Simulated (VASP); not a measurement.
# Driving VASP from ASE on Hf, part 3 of 3

Do ASE scripts that read Hf from different structure formats give one answer, and do several routes find one equilibrium volume? All runs use PBE. Left out of this account: 1 further run (self-consistent run: a reference on another mesh). This is not the structure that Hf takes at ambient conditions. The start is a cell from a database of measured crystal structures.

VASP 6.6.1; PBE; plane waves and PAW (Hf_pv).

So far. Step 4 (Relaxing cell and atoms (PBE, through ASE)): It ends with forces that vanish by symmetry and a pressure of 0.07 GPa. Step 5 (Energy against volume, from ASE (PBE)): The fitted volume lies +0.09 % from the relaxed one.

**6. Relaxation driven by ASE (PBE) (continued)**

OUTCAR, selected parts (step 6):

```text
   ENCUT  =  400.0 eV  29.40 Ry    5.42 a.u.   5.00  5.00  5.00*2*pi/ulx,y,z

   NELECT =      10.0000    total number of electrons

 E-fermi :   4.6465

 k-point     1 :       0.0000    0.0000    0.0000
  band No.  band energies     occupation
      1     -25.1620      2.00000
      2     -25.1620      2.00000
      3     -25.1620      2.00000
      4      -2.4301      2.00000
      5       6.1726      0.00000
      6       6.1726      0.00000
      7       6.1726      0.00000
      8       8.9777      0.00000
      9       8.9777      0.00000
    ...

  Total        0.0142325      0.0142325      0.0142325      0.0000000      0.0000000      0.0000000
  in kB        1.0282137      1.0282137      1.0282137      0.0000000      0.0000000      0.0000000
  external PRESSURE =       1.0282137 kB  Pullay stress =       0.0000000 kB

 POSITION                                       TOTAL-FORCE (eV/Angst)
 -----------------------------------------------------------------------------------
      0.00000      0.00000      0.00000         0.000000     -0.000000      0.000000
 -----------------------------------------------------------------------------------
    total drift:                                0.000000     -0.000000      0.000000

  FREE ENERGIE OF THE ION-ELECTRON SYSTEM (eV)
  ---------------------------------------------------
  free  energy   TOTEN  =        -9.7504065492 eV

  energy  without entropy=       -9.7344374909  energy(sigma->0) =       -9.74242202

[... 4 parts as in an earlier step ...]

[... 12 further parts left out ...]
```

This step gave:

```
optimizer steps   : 2
volume after bfgs : 22.18 Å³/atom
```

**7. Side by side**

| run | atoms | mesh | energy (eV/atom) | pressure (GPa) |
| --- | --- | --- | --- | --- |
| ASE, structure read from a POSCAR | 1 | 15×15×15 | -9.71952 | -5.317 |
| ASE, structure read from a CIF with its space group | 2 | 6×6×6 | -9.71639 | -5.492 |

**8. Total energy, forces and stress (PBE, through ASE), changed input**

This run is made with a changed input; what comes of it follows.

run.py reads:

```python
import numpy as np
from ase.calculators.vasp import Vasp
from ase import Atoms
from ase.dft.bandgap import bandgap

atoms = Atoms(['Hf'],
              cell=[[-1.805, 1.805, 1.805], [1.805, -1.805, 1.805], [1.805, 1.805, -1.805]],
              scaled_positions=[[0.0, 0.0, 0.0]],
              pbc=True)

calc = Vasp(
    xc='pbe',
    pp='PBE',
    prec='Accurate',
    encut=400,
    ediff=1e-06,
    nelm=97,
    ismear=-1,
    sigma=0.05,
    lreal=False,
    algo='Normal',
    nbands=11,
    lasph=True,
    lorbit=11,
    lwave=False,
    lcharg=False,
    kpar=2,
    isif=2,
    imix=1,
    amix=3.0,
    bmix=0.0001,
    pp_version='64',
    setups={'Hf': '_pv'},
    kpts=(15, 15, 15),
    gamma=True,
    txt='vasp.out',
)
atoms.calc = calc

print("energy (eV):", round(atoms.get_potential_energy(), 6))
print("Fermi level (eV):", round(calc.get_fermi_level(), 4))
print("forces (eV/A):")
print(np.round(atoms.get_forces(), 4))
print("stress (GPa, Voigt, tension positive):", np.round(atoms.get_stress() * 160.21766, 3))
gap, p1, p2 = bandgap(calc, direct=False)
print("gap on the mesh (eV):", round(gap, 4))
```

Potentials, in the order of the species: Hf_pv (PBE family, release 64).

Started as:

```sh
> export ASE_VASP_COMMAND="mpirun -np 2 vasp_std"
> python run.py
```

The program printed:

```text
1
```

Run time: 6.2 s. Hardware: 2 MPI ranks of Intel Xeon 6975P-C (Granite Rapids), shared host.

The INCAR that ASE wrote:

```
AMIX = 3.000000
BMIX = 0.000100
ENCUT = 400.000000
SIGMA = 0.050000
EDIFF = 1.00e-06
ALGO = Normal
GGA = PE
PREC = Accurate
IMIX = 1
ISIF = 2
ISMEAR = -1
KPAR = 2
LORBIT = 11
NBANDS = 11
NELM = 97
LASPH = .TRUE.
LCHARG = .FALSE.
LWAVE = .FALSE.
LREAL = .FALSE.
```

The KPOINTS that ASE wrote:

```
KPOINTS created by Atomic Simulation Environment
0
Gamma
15 15 15
0 0 0
```

vasp.out:

```text
[... set-up lines as in an earlier step ...]
 entering main loop
       N       E                     dE             d eps       ncg     rms          rms(c)
[... 5 cycles as in an earlier step ...]
DAV:   6    -0.154629540996E+02   -0.53563E+01   -0.24065E+01  2913   0.332E+01    0.978E+01
DAV:   7    -0.863893198400E+02   -0.70926E+02   -0.32929E+02  2913   0.126E+02    0.236E+02
DAV:   8    -0.104608476082E+04   -0.95970E+03   -0.56378E+03  4448   0.589E+02    0.145E+03
DAV:   9    -0.967513438902E+04   -0.86290E+04   -0.39501E+04  3876   0.115E+03    0.435E+03
DAV:  10    -0.530542006345E+05   -0.43379E+05   -0.11371E+05  4834   0.108E+03    0.100E+04
 -----------------------------------------------------------------------------
|                                                                             |
|     EEEEEEE  RRRRRR   RRRRRR   OOOOOOO  RRRRRR      ###     ###     ###     |
|     E        R     R  R     R  O     O  R     R     ###     ###     ###     |
|     E        R     R  R     R  O     O  R     R     ###     ###     ###     |
|     EEEEE    RRRRRR   RRRRRR   O     O  RRRRRR       #       #       #      |
|     E        R   R    R   R    O     O  R   R                               |
|     E        R    R   R    R   O     O  R    R      ###     ###     ###     |
|     EEEEEEE  R     R  R     R  OOOOOOO  R     R     ###     ###     ###     |
|                                                                             |
|     ERROR FEXCP: supplied Exchange-correletion table                        |
|      is too small, maximal index : 5760                                     |
|                                                                             |
|       ---->  I REFUSE TO CONTINUE WITH THIS SICK JOB ... BYE!!! <----       |
|                                                                             |
 -----------------------------------------------------------------------------
```

The run ended with an error.

VASP's message: “ERROR FEXCP: supplied Exchange-correletion table is too small, maximal index : 5760”. No number of this run is used.

The fault in the input: mixing far too strong (IMIX = 1, AMIX = 3.0 and BMIX = 0.0001). Lower AMIX to 0.4 or under and return to the default mixer.

**9. Outcome**

| Item | Value |
| --- | --- |
| energy, ASE, structure read from a POSCAR | -9.71952 eV/atom |
| energy, ASE, structure read from a CIF with its space group | -9.71639 eV/atom |
| volume from VASP's own relaxation | 22.18 Å³/atom |
| volume from the fit of the ASE volume loop | 22.20 Å³/atom |
| volume from BFGS in ASE | 22.18 Å³/atom |

In words: With the structure read from a CIF with its space group, ASE's run differs from the first script by +3.1 meV an atom, on the larger cell and its own mesh. The routes to the equilibrium volume agree within 0.12 %. VASP's relaxation keeps the plane waves of its start, while ASE starts VASP afresh at each cell, and a loop at fixed shape can't relax anything but the volume.

[Lines on the potential files, build, host, timing and source positions are cut from VASP's logs without a mark.]

[Logs are printed without paths, hosts, clocks, repeated set-up lines and the standing remarks that a program may print on its own settings, such as how far it seeks lower states.]

[Hosts, paths, dates, database ids (printed as entryN), source tags and the programs' standing remarks are cut or masked in the printed files.]

[A measured line is paired with the nearest computed mode of its activity, which favours agreement.]

[In band tables of VASP the shares of atoms and orbitals are scaled to a sum of 1 inside the atoms' spheres.]
